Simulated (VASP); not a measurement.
# Li5Mg (P-62m) in VASP: notebook, part 3 of 3

VASP 6.6.1. Earlier steps stand in the parts before.

**4. Single point, r2SCAN**

POSCAR

```
Li5Mg
1.0
    5.2741300000      0.0000000000      0.0000000000
   -2.6370600000      4.5675300000      0.0000000000
    0.0000000000      0.0000000000      5.0532000000
Li Mg
5 1
Direct
    0.3322500000      0.0000000000      0.0000000000
    0.6666666667      0.3333333333      0.5000000000
    0.6677500000      0.6677500000      0.0000000000
    0.3333333333      0.6666666667      0.5000000000
    0.0000000000      0.3322500000      0.0000000000
    0.0000000000      0.0000000000      0.5000000000
```

INCAR.step1

```
SYSTEM = Li5Mg
PREC     = Accurate       ! precision mode
ENCUT    = 520            ! plane-wave cutoff, eV
ISMEAR   = 1              ! smearing method
SIGMA    = 0.1            ! smearing width, eV
LREAL    = .FALSE.        ! projectors in reciprocal space
LASPH    = .TRUE.         ! aspherical terms in the spheres
NELM     = 80             ! most SCF steps
NBANDS   = 18             ! bands
GGA      = PE             ! functional
ALGO     = Normal         ! electronic algorithm
EDIFF    = 1E-4           ! SCF threshold, eV
LWAVE    = .TRUE.         ! write WAVECAR
LCHARG   = .FALSE.        ! write CHGCAR
```

INCAR.step2

```
SYSTEM = Li5Mg
PREC     = Accurate       ! precision mode
ENCUT    = 520            ! plane-wave cutoff, eV
EDIFF    = 1E-6           ! SCF threshold, eV
ISMEAR   = 1              ! smearing method
SIGMA    = 0.1            ! smearing width, eV
LREAL    = .FALSE.        ! projectors in reciprocal space
LASPH    = .TRUE.         ! aspherical terms in the spheres
NELM     = 80             ! most SCF steps
ALGO     = Normal         ! electronic algorithm
ISIF     = 2              ! what is computed and relaxed
LWAVE    = .FALSE.        ! write WAVECAR
LCHARG   = .TRUE.         ! write CHGCAR
METAGGA  = R2SCAN         ! meta-GGA
LMIXTAU  = .TRUE.       
LELF     = .TRUE.         ! ELF
LVHAR    = .TRUE.       
NBANDS   = 18             ! bands
ISTART   = 1
```

KPOINTS

```
regular mesh
0
G
  5 5 4
  0 0 0
```

Potentials or basis: VASP PAW PBE potentials, release 64 (Li_sv, Mg).

Command:

```console
cat potpaw_PBE.64/Li_sv/POTCAR potpaw_PBE.64/Mg/POTCAR > POTCAR
cp INCAR.step1 INCAR
mpirun -np 1 vasp_std > vasp.out
cp INCAR.step2 INCAR
mpirun -np 1 vasp_std > vasp.out
```

OUTCAR:

```text
SYSTEM = Li5Mg
   PREC = Accurate
   ENCUT = 520
   EDIFF = 1E-6
   ISMEAR = 1
   LREAL = .FALSE.
   LASPH = .TRUE.
   NELM = 80
   ISIF = 2
   METAGGA = R2SCAN
   ISTART = 1

 ion  position               nearest neighbor table
   1  0.332  0.000  0.000-   6 3.07   6 3.07
   2  0.667  0.333  0.500-   6 3.05   6 3.05   6 3.05
   3  0.668  0.668  0.000-   6 3.07   6 3.07
   4  0.333  0.667  0.500-   6 3.05   6 3.05   6 3.05
   5  0.000  0.332  0.000-   6 3.07   6 3.07
   6  0.000  0.000  0.500-   2 3.05   4 3.05   4 3.05   2 3.05   2 3.05   4 3.05   5 3.07   5 3.07
                             1 3.07   1 3.07   3 3.07   3 3.07

  LATTYP: Found a hexagonal cell.
 ALAT       =     5.2741300000
 C/A-ratio  =     0.9581106268

  Lattice vectors:

 A1 = (   5.2741300000,   0.0000000000,   0.0000000000)
 A2 = (  -2.6370600000,   4.5675300000,   0.0000000000)
 A3 = (   0.0000000000,   0.0000000000,   5.0532000000)

Analysis of symmetry for initial positions (statically):
=====================================================================
 Subroutine PRICEL returns:
 Original cell was already a primitive cell.

 Routine SETGRP: Setting up the symmetry group for a
 hexagonal supercell.

 Subroutine GETGRP returns: Found 12 space group operations
 (whereof 12 operations were pure point group operations)
 out of a pool of 24 trial point group operations.

The static configuration has the point symmetry D_3h.

Analysis of symmetry for dynamics (positions and initial velocities):
=====================================================================
 Subroutine PRICEL returns:
 Original cell was already a primitive cell.

 Routine SETGRP: Setting up the symmetry group for a
 hexagonal supercell.

 Subroutine GETGRP returns: Found 12 space group operations
 (whereof 12 operations were pure point group operations)
 out of a pool of 24 trial point group operations.

The dynamic configuration has the point symmetry D_3h.
[... 120 lines left out ...]
  Thomas-Fermi vector in A             =   1.965168
   LORBIT       =      0    0 simple, 1 ext, 2 COOP (PROOUT), +10 PAW based schemes
   METAGGA = R2SCAN    functional components
   LHFCALC =     F    Hartree Fock is set to
   AEXX    =    0.0000 exact exchange contribution
   IVDW    =     0    specifies the selected vdW correction
   LEPSILON=     F    determine dielectric tensor
   LRPA    =     F    only Hartree local field effects (RPA)
 non-spin polarized calculation
 Methfessel and Paxton  Order N= 1 SIGMA  =   0.10
  energy-cutoff  :      520.00
  volume of cell :      121.73
 maximum number of plane-waves:      3284
 NGX is ok and might be reduce to    40
   NGX = 19   NGY = 19   NGZ = 19

 number of electron      17.0000020 magnetization

 Free energy of the ion-electron system (eV)
  ---------------------------------------------------
  ext. energy  EPLUGINS =         0.00000000
  ---------------------------------------------------
  free energy    TOTEN  =       -16.17678401 eV

  energy without entropy =      -16.17350680  energy(sigma->0) =      -16.17569161

 E-fermi :   0.9348     XC(G=0):  -7.8212

 val. band max:        0.9290667770   @ k =   0.4000  -0.0000   0.2500
 cond. band min:       0.9954928147   @ k =   0.2000   0.2000   0.5000
 fundamental gap:      0.0664260377
 Fermi energy:         0.9348304544

 k-point     1 :       0.0000    0.0000    0.0000
  band No.  band energies     occupation
      1     -47.0537      2.00000
      2     -47.0382      2.00000
      3     -47.0382      2.00000
      4     -46.8956      2.00000
      5     -46.8857      2.00000
      6      -3.6936      2.00000
[... 292 lines left out ...]
      5     -46.8897      2.00000
      6      -1.5534      2.00000
[... 10 lines left out ...]
     17       7.9595      0.00000
     18      10.0710      0.00000

------------------------ aborting loop because EDIFF is reached ----------------------------------------

  FORCE on cell =-STRESS in cart. coord.  units (eV):
  Direction    XX          YY          ZZ          XY          YZ          ZX
  --------------------------------------------------------------------------------------
  -------------------------------------------------------------------------------------
  Total        0.0573101      0.0573101      0.0253841      0.0000001      0.0000000     -0.0000000
  in kB        0.7542977      0.7542976      0.3340979      0.0000008      0.0000000     -0.0000000
  external PRESSURE =       0.6142311 kB  Pullay stress =       0.0000000 kB

 VOLUME and BASIS-vectors are now :
 -----------------------------------------------------------------------------
  energy-cutoff  :      520.00
  volume of cell :      121.73
      direct lattice vectors                 reciprocal lattice vectors
     5.274130000  0.000000000  0.000000000     0.189604731  0.109468148  0.000000000
    -2.637060000  4.567530000  0.000000000     0.000000000  0.218936712  0.000000000
     0.000000000  0.000000000  5.053200000     0.000000000  0.000000000  0.197894404

 POSITION                                       TOTAL-FORCE (eV/Angst)
 -----------------------------------------------------------------------------------
      1.75233      0.00000      0.00000         0.039059     -0.000000      0.000000
      2.63707      1.52251      2.52660        -0.000000      0.000000      0.000000
      1.76090      3.04997      0.00000        -0.019530     -0.033826     -0.000000
      0.00000      3.04502      2.52660        -0.000000     -0.000000      0.000000
     -0.87616      1.51756      0.00000        -0.019530      0.033826      0.000000
      0.00000      0.00000      2.52660        -0.000000     -0.000000      0.000000
 -----------------------------------------------------------------------------------
    total drift:                               -0.000000      0.000002      0.000000

  FREE ENERGIE OF THE ION-ELECTRON SYSTEM (eV)
  ---------------------------------------------------
  free  energy   TOTEN  =       -16.1767840099 eV

  energy  without entropy=      -16.1735067973  energy(sigma->0) =      -16.17569161
```

OUTCAR.step1:

```text
SYSTEM = Li5Mg
   PREC = Accurate
   ENCUT = 520
   ISMEAR = 1
   LREAL = .FALSE.
   LASPH = .TRUE.
[... 543 lines left out ...]
      0.00000      3.04502      2.52660        -0.000000      0.000000      0.000000
     -0.87616      1.51756      0.00000         0.013796     -0.023896      0.000000
      0.00000      0.00000      2.52660        -0.000000      0.000000      0.000000
 -----------------------------------------------------------------------------------
    total drift:                                0.000000      0.000003      0.000000

  FREE ENERGIE OF THE ION-ELECTRON SYSTEM (eV)
  ---------------------------------------------------
  free  energy   TOTEN  =       -11.1825926128 eV

  energy  without entropy=      -11.1789693761  energy(sigma->0) =      -11.18138487
```

OSZICAR.step1:

```text
N       E                     dE             d eps       ncg     rms          rms(c)
DAV:   1     0.748508177884E+02    0.74851E+02   -0.71631E+03   540   0.872E+02
DAV:   2     0.805931776512E+01   -0.66792E+02   -0.63506E+02   610   0.230E+02
DAV:   3    -0.102871304717E+02   -0.18346E+02   -0.18146E+02  1044   0.527E+01
DAV:   4    -0.111856284963E+02   -0.89850E+00   -0.89729E+00   738   0.223E+01
DAV:   5    -0.112715054658E+02   -0.85877E-01   -0.85860E-01   912   0.427E+00    0.105E+00
DAV:   6    -0.112087323703E+02    0.62773E-01   -0.48113E-02   702   0.117E+00    0.613E-01
DAV:   7    -0.111842340628E+02    0.24498E-01   -0.34721E-02   710   0.583E-01    0.169E-01
DAV:   8    -0.111825971237E+02    0.16369E-02   -0.28518E-03   726   0.282E-01    0.325E-02
DAV:   9    -0.111825926128E+02    0.45109E-05   -0.39848E-04   732   0.102E-01
   1 F= -.11182593E+02 E0= -.11181385E+02  d E =-.362324E-02
```

It took 2.3 min on 1 thread of Intel Xeon 6975P-C (Granite Rapids), shared host; peak memory 0.27 GiB.

Results:

```
Free energy            : -16.1768 eV
Largest force          : 0.039 eV/Å
Band gap on the k mesh : none (metal or under the smearing width)
```

Forces in eV/Å, atoms in the order of the input:
```
Li   0.039  0.000  0.000
Li   0.000  0.000  0.000
Li  -0.020 -0.034  0.000
Li   0.000  0.000  0.000
Li  -0.020  0.034  0.000
Mg   0.000  0.000  0.000
```

Levels at points of the mesh, in eV from the Fermi level:
```tsv
k point	band 4	band 5	band 6	band 7	band 8	band 9	band 10	band 11	band 12	band 13
(0.00, 0.00, 0.00)	-47.83	-47.82	-4.63	-0.35	1.17	1.17	1.63	2.07	2.07	2.43
(0.00, 0.00, 0.50)	-47.83	-47.82	-3.76	-2.83	1.97	1.97	2.19	2.50	2.56	2.56
```

Caveat: the cutoff is under 1.25 times the usual one of these potentials, so pressure, stress and relaxed cells hold a basis-set (Pulay) error; the PAW data sets were made with another functional, which shifts forces and pressure a little.

**5. Summary**

```tsv
level	potentials or basis	gap on the mesh (eV)	largest force (eV/Å)
BLYP	VASP PAW PBE potentials, release 64 (Li_sv, Mg)	none	0.05
LDA	VASP PAW LDA potentials, release 64 (Li_sv, Mg)	none	0.04
r2SCAN	VASP PAW PBE potentials, release 64 (Li_sv, Mg)	none	0.04
```

Alike in all rows: task single point; no spin polarisation; cell as given; k mesh 5 × 5 × 4; cutoff (eV) 520; smearing methfessel-paxton 0.1 eV.

Caveats: the cutoff is under 1.25 times the usual one of these potentials, so pressure, stress and relaxed cells hold a basis-set (Pulay) error; the PAW data sets were made with another functional, which shifts forces and pressure a little (some runs).

Total energies depend on the potentials used, so only differences within one code and one set of settings carry meaning.
